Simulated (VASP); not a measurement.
## Energy against moment in FeNi3 (Awaruite)

Aim: the energy of FeNi3 (Awaruite) as a function of its total moment. The start is a cell from a database of measured crystal structures.

Method: r2SCAN, spin-polarised from a ferromagnetic start; plane waves and PAW (Ni, Fe), in the first sound run; inputs show where later runs differ, in VASP 6.6.1.

## (1) Set-up

It takes space group Pm-3m (No. 221, cubic). The conventional cell has a = 3.545 Å, b = 3.545 Å, c = 3.545 Å, α = 90.00°, β = 90.00°, γ = 90.00°. Nearest to Ni lie 8 Ni at 2.51 Å and 4 Fe at 2.51 Å. Nearest to Fe lie 12 Ni at 2.51 Å. Farther neighbours are not listed.

## (2) Free moment

The unconstrained run gives the moment and the energy to count from.

INCAR

```
SYSTEM = FeNi3
PREC = Accurate
ENCUT = 350
EDIFF = 1E-06
NELM = 150
ISMEAR = 1
SIGMA = 0.05
LREAL = .FALSE.
ALGO = Normal
METAGGA = R2SCAN
LASPH = .TRUE.
NBANDS = 33
ISPIN = 2
MAGMOM = 1 1 1 3
LMAXMIX = 4
LORBIT = 11
LWAVE = .FALSE.
LCHARG = .FALSE.
AMIX = 0.2
BMIX = 1E-04
AMIX_MAG = 0.8
BMIX_MAG = 1E-04
NEDOS = 1500
```

POSCAR

```
FeNi3
1.0
    3.5450000000      0.0000000000      0.0000000000
    0.0000000000      3.5450000000      0.0000000000
    0.0000000000      0.0000000000      3.5450000000
Ni Fe
3 1
Direct
    0.5000000000      0.5000000000      0.0000000000
    0.5000000000      0.0000000000      0.5000000000
    0.0000000000      0.5000000000      0.5000000000
    0.0000000000      0.0000000000      0.0000000000
```

KPOINTS

```
Automatic mesh
0
Gamma
7 7 7
0 0 0
```

PAW data sets: Ni and Fe (PBE family, release 64).

On the command line:

```bash
> mpirun -np 1 vasp_std
```

What it wrote:

```text
[banner, memory and clock lines left out]
running    1 mpi-ranks, on    1 nodes
 distrk:  each k-point on    1 cores,    1 groups
 distr:  one band on    1 cores,    1 groups

 POSCAR found type information on POSCAR NiFe
 POSCAR found :  2 types and       4 ions
|                                                                             |
|               ----> ADVICE to this user running VASP <----                  |
|                                                                             |
|     You enforced a specific xc type in the INCAR file but a different       |
|     [... a line on the potential file left out ...]
|     I HOPE YOU KNOW WHAT YOU ARE DOING!                                     |
|                                                                             |

 LDA part: xc-table for (None), standard interpolation
 POSCAR, INCAR and KPOINTS ok, starting setup
 FFT: planning ... GRIDC
 FFT: planning ... GRID_SOFT
 FFT: planning ... GRID
 WAVECAR not read
 entering main loop
       N       E                     dE             d eps       ncg     rms          rms(c)
DAV:   1     0.175652506298E+03    0.17565E+03   -0.13337E+04  2888   0.127E+03
DAV:   2    -0.457346732079E+02   -0.22139E+03   -0.20536E+03  2648   0.266E+02
DAV:   3    -0.593672862148E+02   -0.13633E+02   -0.13036E+02  2981   0.866E+01
DAV:   4    -0.595597105368E+02   -0.19242E+00   -0.19225E+00  3004   0.108E+01
DAV:   5    -0.595667276479E+02   -0.70171E-02   -0.70166E-02  3777   0.163E+00    0.220E+01
DAV:   6    -0.502402051545E+02    0.93265E+01   -0.12424E+01  3106   0.620E+01    0.136E+01
DAV:   7    -0.513901996709E+02   -0.11500E+01   -0.59497E+00  3101   0.470E+01    0.142E+01
DAV:   8    -0.505698163477E+02    0.82038E+00   -0.12806E+00  3624   0.266E+01    0.720E+00
DAV:   9    -0.506549042993E+02   -0.85088E-01   -0.44072E-01  3520   0.117E+01    0.462E+00
DAV:  10    -0.506688396255E+02   -0.13935E-01   -0.71748E-02  2989   0.203E+00    0.295E+00
DAV:  11    -0.506725873262E+02   -0.37477E-02   -0.29813E-02  3372   0.438E+00    0.580E-01
DAV:  12    -0.506729218048E+02   -0.33448E-03   -0.48728E-03  3585   0.117E+00    0.973E-02
DAV:  13    -0.506730462231E+02   -0.12442E-03   -0.48091E-04  2921   0.181E-01    0.748E-02
DAV:  14    -0.506730560351E+02   -0.98120E-05   -0.16795E-04  3888   0.242E-01    0.674E-02
DAV:  15    -0.506730684010E+02   -0.12366E-04   -0.47876E-05  3629   0.174E-01    0.248E-02
DAV:  16    -0.506730742812E+02   -0.58802E-05   -0.78311E-06  2800   0.292E-02    0.108E-02
DAV:  17    -0.506730810093E+02   -0.67281E-05   -0.34620E-06  2714   0.264E-02    0.436E-03
DAV:  18    -0.506730815747E+02   -0.56542E-06   -0.77348E-07  1497   0.983E-03
   1 F= -.50673082E+02 E0= -.50673088E+02  d E =0.188979E-04  mag=     5.0857
```

Run time: 64 s. Hardware: 1 MPI rank of Intel Xeon 6975P-C (Granite Rapids), shared host; peak memory 0.16 GiB.

The logs omit lines about the potential files and the build; timing stands in the text.

OUTCAR, selected parts (step 2):

```text
ion  position               nearest neighbor table
   1  0.500  0.500  0.000-   2 2.51   3 2.51   4 2.51   2 2.51   3 2.51   2 2.51   4 2.51   2 2.51
                             3 2.51   4 2.51   3 2.51   4 2.51
   2  0.500  0.000  0.500-   1 2.51   3 2.51   4 2.51   1 2.51   4 2.51   1 2.51   3 2.51   1 2.51
                             3 2.51   4 2.51   4 2.51   3 2.51
   3  0.000  0.500  0.500-   1 2.51   2 2.51   4 2.51   1 2.51   4 2.51   2 2.51   4 2.51   4 2.51
                             1 2.51   2 2.51   1 2.51   2 2.51
   4  0.000  0.000  0.000-   1 2.51   2 2.51   3 2.51   2 2.51   3 2.51   1 2.51   3 2.51   3 2.51
                             1 2.51   2 2.51   2 2.51   1 2.51

  LATTYP: Found a simple cubic cell.
 ALAT       =     3.5450000000

 Subroutine GETGRP returns: Found 48 space group operations
 (whereof 48 operations were pure point group operations)

The static configuration has the point symmetry O_h .

 Found     20 irreducible k-points:

   k-points           NKPTS =     20   k-points in BZ     NKDIM =     20   number of bands    NBANDS=     33

   dimension x,y,z NGX =    24 NGY =   24 NGZ =   24
   dimension x,y,z NGXF=    48 NGYF=   48 NGZF=   48

   ENCUT  =  350.0 eV  25.72 Ry    5.07 a.u.   5.41  5.41  5.41*2*pi/ulx,y,z

   NELECT =      38.0000    total number of electrons

 k-points in reciprocal lattice and weights: Automatic mesh
   0.00000000  0.00000000  0.00000000       0.003
   0.14285714  0.00000000  0.00000000       0.017
   0.28571429  0.00000000  0.00000000       0.017
   0.42857143  0.00000000  0.00000000       0.017
   0.14285714  0.14285714  0.00000000       0.035
   0.28571429  0.14285714  0.00000000       0.070
   0.42857143  0.14285714  0.00000000       0.070
   0.28571429  0.28571429  0.00000000       0.035
   0.42857143  0.28571429  0.00000000       0.070
[...]
0.42857143  0.42857143  0.28571429       0.070
   0.42857143  0.42857143  0.42857143       0.023

 average (electrostatic) potential at core
       1 -88.1833       2 -88.1833       3 -88.1833       4 -46.7558

 E-fermi :   8.6456

 spin component 1
 k-point     1 :       0.0000    0.0000    0.0000
  band No.  band energies     occupation
    ...
     17       7.2916      1.00000
     18       7.3779      1.00000
     19       7.4726      1.00000
     20       7.4726      1.00000
     21       7.4727      1.00000
     22      10.8263      0.00000
     23      10.8264      0.00000
     24      10.8264      0.00000
     25      17.4396      0.00000
     26      17.4396      0.00000
    ...

 k-point     2 :       0.1429    0.0000    0.0000
  band No.  band energies     occupation
    ...
     17       7.2622      1.00000
     18       7.2727      1.00000
     19       7.2727      1.00000
     20       7.3075      1.00000
     21       7.4730      1.00000
     22       9.5304     -0.00000
     23      11.5404      0.00000
     24      11.5404      0.00000
     25      17.5093      0.00000
     26      17.7785      0.00000
    ...

 k-point     3 :       0.2857    0.0000    0.0000
  band No.  band energies     occupation
    ...
     18       7.0167      1.00000
     19       7.2301      1.00000
     20       7.2578      1.00000
     21       7.4735      1.00000
     22       7.5000      1.00000
     23      13.1130      0.00000
     24      13.1130      0.00000
     25      17.7335      0.00000
     26      17.9960      0.00000
     27      19.6578      0.00000
    ...

 k-point     4 :       0.4286    0.0000    0.0000
  band No.  band energies     occupation
    ...
     18       6.6784      1.00000
     19       6.7334      1.00000
     20       7.1783      1.00000
     21       7.2547      1.00000
     22       7.4738      1.00000
     23      15.0726      0.00000
     24      15.0726      0.00000
     25      17.2790      0.00000
     26      17.2790      0.00000
     27      18.0913      0.00000
    ...

 k-point     5 :       0.1429    0.1429    0.0000
  band No.  band energies     occupation
    ...
     17       7.1821      1.00000
     18       7.2169      1.00000
     19       7.2418      1.00000
     20       7.2451      1.00000
     21       7.3707      1.00000
     22      10.1958      0.00000
     23      10.2443      0.00000
     24      12.1425      0.00000
     25      17.6592      0.00000
     26      19.3355      0.00000
    ...

 k-point     6 :       0.2857    0.1429    0.0000
  band No.  band energies     occupation
    ...
     18       6.9924      1.00000
     19       7.1541      1.00000
     20       7.1674      1.00000
     21       7.3366      1.00000
     22       8.2818      1.00000
     23      11.5822      0.00000
     24      13.5846      0.00000
     25      16.9099      0.00000
     26      18.3701      0.00000
     27      19.8004      0.00000
    ...

  Total       -1.7411277     -1.7411277     -1.7411277      0.0000000      0.0000000     -0.0000000
  in kB      -62.6170335    -62.6170335    -62.6170335      0.0000000      0.0000000     -0.0000000
  external PRESSURE =     -62.6170335 kB  Pullay stress =       0.0000000 kB

  energy-cutoff  :      350.00
  volume of cell :       44.55
      direct lattice vectors                 reciprocal lattice vectors
     3.545000000  0.000000000  0.000000000     0.282087447  0.000000000  0.000000000
     0.000000000  3.545000000  0.000000000     0.000000000  0.282087447  0.000000000
     0.000000000  0.000000000  3.545000000     0.000000000  0.000000000  0.282087447

 POSITION                                       TOTAL-FORCE (eV/Angst)
 -----------------------------------------------------------------------------------
      1.77250      1.77250      0.00000         0.000000      0.000000      0.000000
      1.77250      0.00000      1.77250         0.000000      0.000000      0.000000
      0.00000      1.77250      1.77250         0.000000      0.000000      0.000000
      0.00000      0.00000      0.00000         0.000000      0.000000      0.000000
 -----------------------------------------------------------------------------------
    total drift:                                0.000000     -0.000000     -0.000000

  FREE ENERGIE OF THE ION-ELECTRON SYSTEM (eV)
  ---------------------------------------------------
  free  energy   TOTEN  =       -50.6730815747 eV

  energy  without entropy=      -50.6731004726  energy(sigma->0) =      -50.67308787

 total charge
# of ion       s       p       d       tot
------------------------------------------
    1        0.521   0.537   8.316   9.373
    2        0.521   0.537   8.316   9.373
    3        0.521   0.537   8.316   9.373
    4        0.482   0.534   6.032   7.048
--------------------------------------------------
tot          2.045   2.144  30.979  35.168

 magnetization (x)
# of ion       s       p       d       tot
------------------------------------------
    1       -0.022  -0.076   0.781   0.683
    2       -0.022  -0.076   0.781   0.683
    3       -0.022  -0.076   0.781   0.683
    4        0.022  -0.015   3.154   3.161
--------------------------------------------------
tot         -0.044  -0.243   5.497   5.211

[... 6 further parts left out ...]
```

The magnetic state follows from one typed start and may not be the lowest. The k-mesh is coarse for a metal. SCAN-type functionals tend to overstate the moments of itinerant magnets. The PAW data sets were made with PBE, which is usual practice but a small mismatch for other functionals.

Numbers from this step:

| Item | Value |
| --- | --- |
| electronic cycles | 18 |
| electrons | 38 |
| free energy (TOTEN) | -50.6731 eV |
| Fermi energy | 8.646 eV |
| moment of the cell, from the last line of the log | 5.086 μB |
| metallic | yes |
| DOS at the Fermi level | 2.224 states/eV/cell |

Spin moment in the PAW sphere by atom:

```
atom  spin moment in the PAW sphere (μB)
 Ni1                                0.68
 Ni2                                0.68
 Ni3                                0.68
 Fe4                                3.16
```

The density of states has structure finer than the step of the table below, so its rows give means over 1 eV, whole bins alone (the curve runs from -11.5 to 7.89 eV). Peaks (eV: height): total up -3.2: 10.1, -2.8: 6.68, -1.7: 7.37, -1.5: 10.2; total down -2.1: 7.32, -1.8: 7.42, -0.9: 7.20, 0.8: 7.38; Ni s up -8.3: 0.421, -6.4: 0.357, -5.8: 0.434, -5.6: 0.562; Ni s down -8.5: 0.440, -6.4: 0.494, -5.2: 0.452, -4.6: 0.691; Ni p up 2.2: 0.872, 2.9: 0.431, 3.6: 0.542, 6.4: 0.404.

Means over bins of 0.073 eV. Density of states against energy, zero at the Fermi level; means over each step; 7 of 14 lines; values in states/eV/cell:

```csv
energy (eV),total up,total down,Ni s up,Ni s down,Ni p up,Ni p down,Ni d up
-11,0,0,0,0,0,0,0
-10,0.00281,0.0223,0.00150,0.0117,0,2.6e-4,0
-9,0.0902,0.139,0.0453,0.0697,0.00255,0.00660,1.5e-4
-8,0.185,0.212,0.0839,0.0935,0.0123,0.0178,0.00220
-7,0.314,0.284,0.118,0.113,0.0320,0.0337,0.0142
-6,1.49,0.436,0.263,0.142,0.0881,0.0612,0.327
-5,3.58,0.943,0.0885,0.192,0.144,0.0913,1.18
-4,3.05,1.94,0.0419,0.130,0.117,0.123,1.67
-3,5.33,3.20,0.0432,0.0216,0.161,0.172,4.03
-2,4.88,4.66,0.0212,0.0360,0.0553,0.246,4.24
-1,2.49,3.99,0.0395,0.0161,0.0538,0.148,2.10
0,0.627,2.21,0.0502,0.00411,0.117,0.0421,0.273
1,0.347,3.65,0.0305,0.0407,0.0807,0.0829,0.117
2,0.653,0.601,0.0512,0.0170,0.182,0.0703,0.183
3,0.269,0.786,0.0171,0.0288,0.0951,0.146,0.0540
4,0.353,0.385,0.0189,0.0140,0.115,0.101,0.0818
5,0.315,0.491,0.0260,0.0177,0.103,0.141,0.0680
6,0.571,0.0175,0.125,0.00164,0.107,0.00420,0.141
7,0.546,0.736,0.102,0.139,0.121,0.132,0.125
```

## (3) Fixed spin moment, fixed moment 0

This step: r2SCAN, zero-moment start; plane waves and PAW (Ni, Fe) (VASP 6.6.1).

NUPDOWN fixes the difference of up and down electrons.

INCAR, as its differences from that of step 2:

```diff
@@ -13,3 +13,3 @@
 ISPIN = 2
-MAGMOM = 1 1 1 3
+MAGMOM = 0 0 0 0
 LMAXMIX = 4
@@ -22,2 +22,2 @@
 BMIX_MAG = 1E-04
-NEDOS = 1500
+NUPDOWN = 0
```

POSCAR is that of step 2.

KPOINTS is that of step 2.

On the command line:

```bash
> mpirun -np 1 vasp_std
```

What it wrote:

```text
[banner, memory and clock lines left out]
running    1 mpi-ranks, on    1 nodes
 distrk:  each k-point on    1 cores,    1 groups
 distr:  one band on    1 cores,    1 groups

 POSCAR found type information on POSCAR NiFe
 POSCAR found :  2 types and       4 ions
 [... a notice as in an earlier step ...]

 LDA part: xc-table for (None), standard interpolation
 POSCAR, INCAR and KPOINTS ok, starting setup
 FFT: planning ... GRIDC
 FFT: planning ... GRID_SOFT
 FFT: planning ... GRID
 WAVECAR not read
 entering main loop
       N       E                     dE             d eps       ncg     rms          rms(c)
DAV:   1     0.173910760916E+03    0.17391E+03   -0.13287E+04  2880   0.126E+03
DAV:   2    -0.456571851028E+02   -0.21957E+03   -0.20536E+03  2648   0.265E+02
DAV:   3    -0.589060297394E+02   -0.13249E+02   -0.12754E+02  2944   0.848E+01
DAV:   4    -0.590991968880E+02   -0.19317E+00   -0.19297E+00  2996   0.108E+01
DAV:   5    -0.591063418582E+02   -0.71450E-02   -0.71445E-02  3720   0.166E+00    0.218E+01
DAV:   6    -0.497115517654E+02    0.93948E+01   -0.22090E+01  3087   0.636E+01    0.189E+01
DAV:   7    -0.506652646194E+02   -0.95371E+00   -0.10807E+01  3139   0.744E+01    0.203E+01
DAV:   8    -0.485898430841E+02    0.20754E+01   -0.52778E+00  3988   0.206E+01    0.621E+00
DAV:   9    -0.485875094465E+02    0.23336E-02   -0.61442E-01  3928   0.101E+01    0.458E+00
DAV:  10    -0.485276829448E+02    0.59827E-01   -0.22517E-01  3719   0.770E+00    0.135E+00
DAV:  11    -0.485211006912E+02    0.65823E-02   -0.49199E-02  3852   0.385E+00    0.117E+00
DAV:  12    -0.485190910750E+02    0.20096E-02   -0.53646E-03  3220   0.107E+00    0.587E-01
DAV:  13    -0.485202650438E+02   -0.11740E-02   -0.55627E-03  3144   0.979E-01    0.193E-01
DAV:  14    -0.485201877487E+02    0.77295E-04   -0.58328E-04  3003   0.250E-01    0.127E-01
DAV:  15    -0.485208049285E+02   -0.61718E-03   -0.34871E-03  3620   0.343E-01    0.131E-01
DAV:  16    -0.485206648099E+02    0.14012E-03   -0.21667E-04  2670   0.119E-01    0.117E-01
DAV:  17    -0.485205941068E+02    0.70703E-04   -0.13343E-04  3209   0.904E-02    0.108E-01
DAV:  18    -0.485200218787E+02    0.57223E-03   -0.36514E-03  3376   0.403E-01    0.778E-02
DAV:  19    -0.485206486336E+02   -0.62675E-03   -0.35657E-03  3521   0.445E-01    0.913E-02
DAV:  20    -0.485210513016E+02   -0.40267E-03   -0.13986E-03  3541   0.314E-01    0.118E-01
DAV:  21    -0.485210329331E+02    0.18369E-04   -0.13510E-04  3213   0.108E-01    0.121E-01
DAV:  22    -0.485204796539E+02    0.55328E-03   -0.22434E-03  3552   0.321E-01    0.103E-01
DAV:  23    -0.485205473333E+02   -0.67679E-04   -0.41063E-04  3879   0.213E-01    0.835E-02
DAV:  24    -0.485206029685E+02   -0.55635E-04   -0.66570E-05  3741   0.951E-02    0.782E-02
DAV:  25    -0.485205126401E+02    0.90328E-04   -0.55821E-04  3926   0.350E-01    0.580E-02
DAV:  26    -0.485205168134E+02   -0.41733E-05   -0.13465E-04  4451   0.179E-01    0.435E-02
DAV:  27    -0.485205163567E+02    0.45671E-06   -0.10032E-04  3695   0.580E-02    0.277E-02
DAV:  28    -0.485205159013E+02    0.45537E-06   -0.19094E-05  3331   0.705E-02    0.125E-02
DAV:  29    -0.485205172011E+02   -0.12998E-05   -0.24696E-05  3542   0.678E-02    0.100E-02
DAV:  30    -0.485205167056E+02    0.49542E-06   -0.14648E-05  3135   0.590E-02    0.560E-03
DAV:  31    -0.485205184008E+02   -0.16951E-05   -0.39097E-05  3589   0.105E-01    0.739E-03
DAV:  32    -0.485205184959E+02   -0.95177E-07   -0.65779E-06  2577   0.153E-02
   1 F= -.48520518E+02 E0= -.48520959E+02  d E =0.132228E-02  mag=    -0.0000
```

Run time: 1.9 min. Hardware: 1 MPI rank; peak memory 0.16 GiB.

OUTCAR, selected parts (step 3):

```text
The static configuration has the point symmetry O_h .

 Found     20 irreducible k-points:

   NELECT =      38.0000    total number of electrons

 E-fermi :   8.0316

 spin component 1
 k-point     1 :       0.0000    0.0000    0.0000
  band No.  band energies     occupation
    ...
     12       7.1804      1.00000
     13       7.6665      1.00000
     14       7.9889      1.00921
     15       7.9889      1.00921
     16       7.9889      1.00921
     17       8.3098     -0.00000
     18       8.3098     -0.00000
     19       8.7678     -0.00000
     20       8.7678     -0.00000
     21       8.7678     -0.00000
    ...

 k-point     2 :       0.1429    0.0000    0.0000
  band No.  band energies     occupation
    ...
     12       7.2102      1.00000
     13       7.5604      1.00000
     14       7.5604      1.00000
     15       7.5752      1.00000
     16       7.9894      1.00756
     17       8.1772     -0.00018
     18       8.2356     -0.00000
     19       8.4006     -0.00000
     20       8.4006     -0.00000
     21       8.7649     -0.00000
    ...

 k-point     3 :       0.2857    0.0000    0.0000
  band No.  band energies     occupation
    ...
     15       7.3299      1.00000
     16       7.4925      1.00000
     17       7.9435      1.01456
     18       7.9435      1.01456
     19       7.9899      1.00556
     20       8.0736      0.00850
     21       8.1220     -0.01544
     22       8.7583     -0.00000
     23      13.2883      0.00000
     24      13.2883      0.00000
    ...

 k-point     4 :       0.4286    0.0000    0.0000
  band No.  band energies     occupation
    ...
     17       7.5194      1.00000
     18       7.5194      1.00000
     19       7.7432      1.00000
     20       7.9414      1.01299
     21       7.9903      1.00401
     22       8.7534     -0.00000
     23      15.2791      0.00000
     24      15.2791      0.00000
     25      17.4810      0.00000
     26      17.4810      0.00000
    ...

  Total       -4.5274861     -4.5274861     -4.5274861      0.0000000      0.0000000      0.0000000
  in kB     -162.8242135   -162.8242135   -162.8242135      0.0000000      0.0000000      0.0000000
  external PRESSURE =    -162.8242135 kB  Pullay stress =       0.0000000 kB

  FREE ENERGIE OF THE ION-ELECTRON SYSTEM (eV)
  ---------------------------------------------------
  free  energy   TOTEN  =       -48.5205184959 eV

  energy  without entropy=      -48.5218407718  energy(sigma->0) =      -48.52095925

 total charge
# of ion       s       p       d       tot
------------------------------------------
    1        0.511   0.518   8.310   9.339
    2        0.511   0.518   8.310   9.339
    3        0.511   0.518   8.310   9.339
    4        0.461   0.477   6.247   7.185
--------------------------------------------------
tot          1.994   2.031  31.178  35.202

 magnetization (x)
# of ion       s       p       d       tot
------------------------------------------
    1        0.000   0.000   0.002   0.002
    2        0.000   0.000   0.002   0.002
    3        0.000   0.000   0.002   0.002
    4       -0.000  -0.000  -0.006  -0.006
--------------------------------------------------
tot          0.000   0.000  -0.000   0.000

[... 9 parts as in an earlier step ...]

[... 9 further parts left out ...]
```

This run allows spin, but its moments start at zero, where symmetry between the spins tends to hold them, although Ni and Fe can carry a moment.

Numbers from this step:

| Item | Value |
| --- | --- |
| electronic cycles | 32 |
| free energy (TOTEN) | -48.52 eV |
| energy at zero smearing | -48.52 eV |

Spin moment in the PAW sphere by atom:

| atom | spin moment in the PAW sphere (μB) |
| --- | --- |
| Ni1 | 0.0020 |
| Ni2 | 0.0020 |
| Ni3 | 0.0020 |
| Fe4 | -0.0060 |

Energy at zero smearing: -48.52096 eV.

(Part 1 of 3 ends here.)

[Lines on the potential files, build, host, timing and source positions are cut from VASP's logs without a mark.]

[Logs are printed without paths, hosts, clocks, repeated set-up lines and the standing remarks that a program may print on its own settings, such as how far it seeks lower states.]

[Hosts, paths, dates, database ids (printed as entryN), source tags and the programs' standing remarks are cut or masked in the printed files.]

[Runs that stopped without an error message from VASP are left out.]

[In band tables of VASP the shares of atoms and orbitals are scaled to a sum of 1 inside the atoms' spheres.]
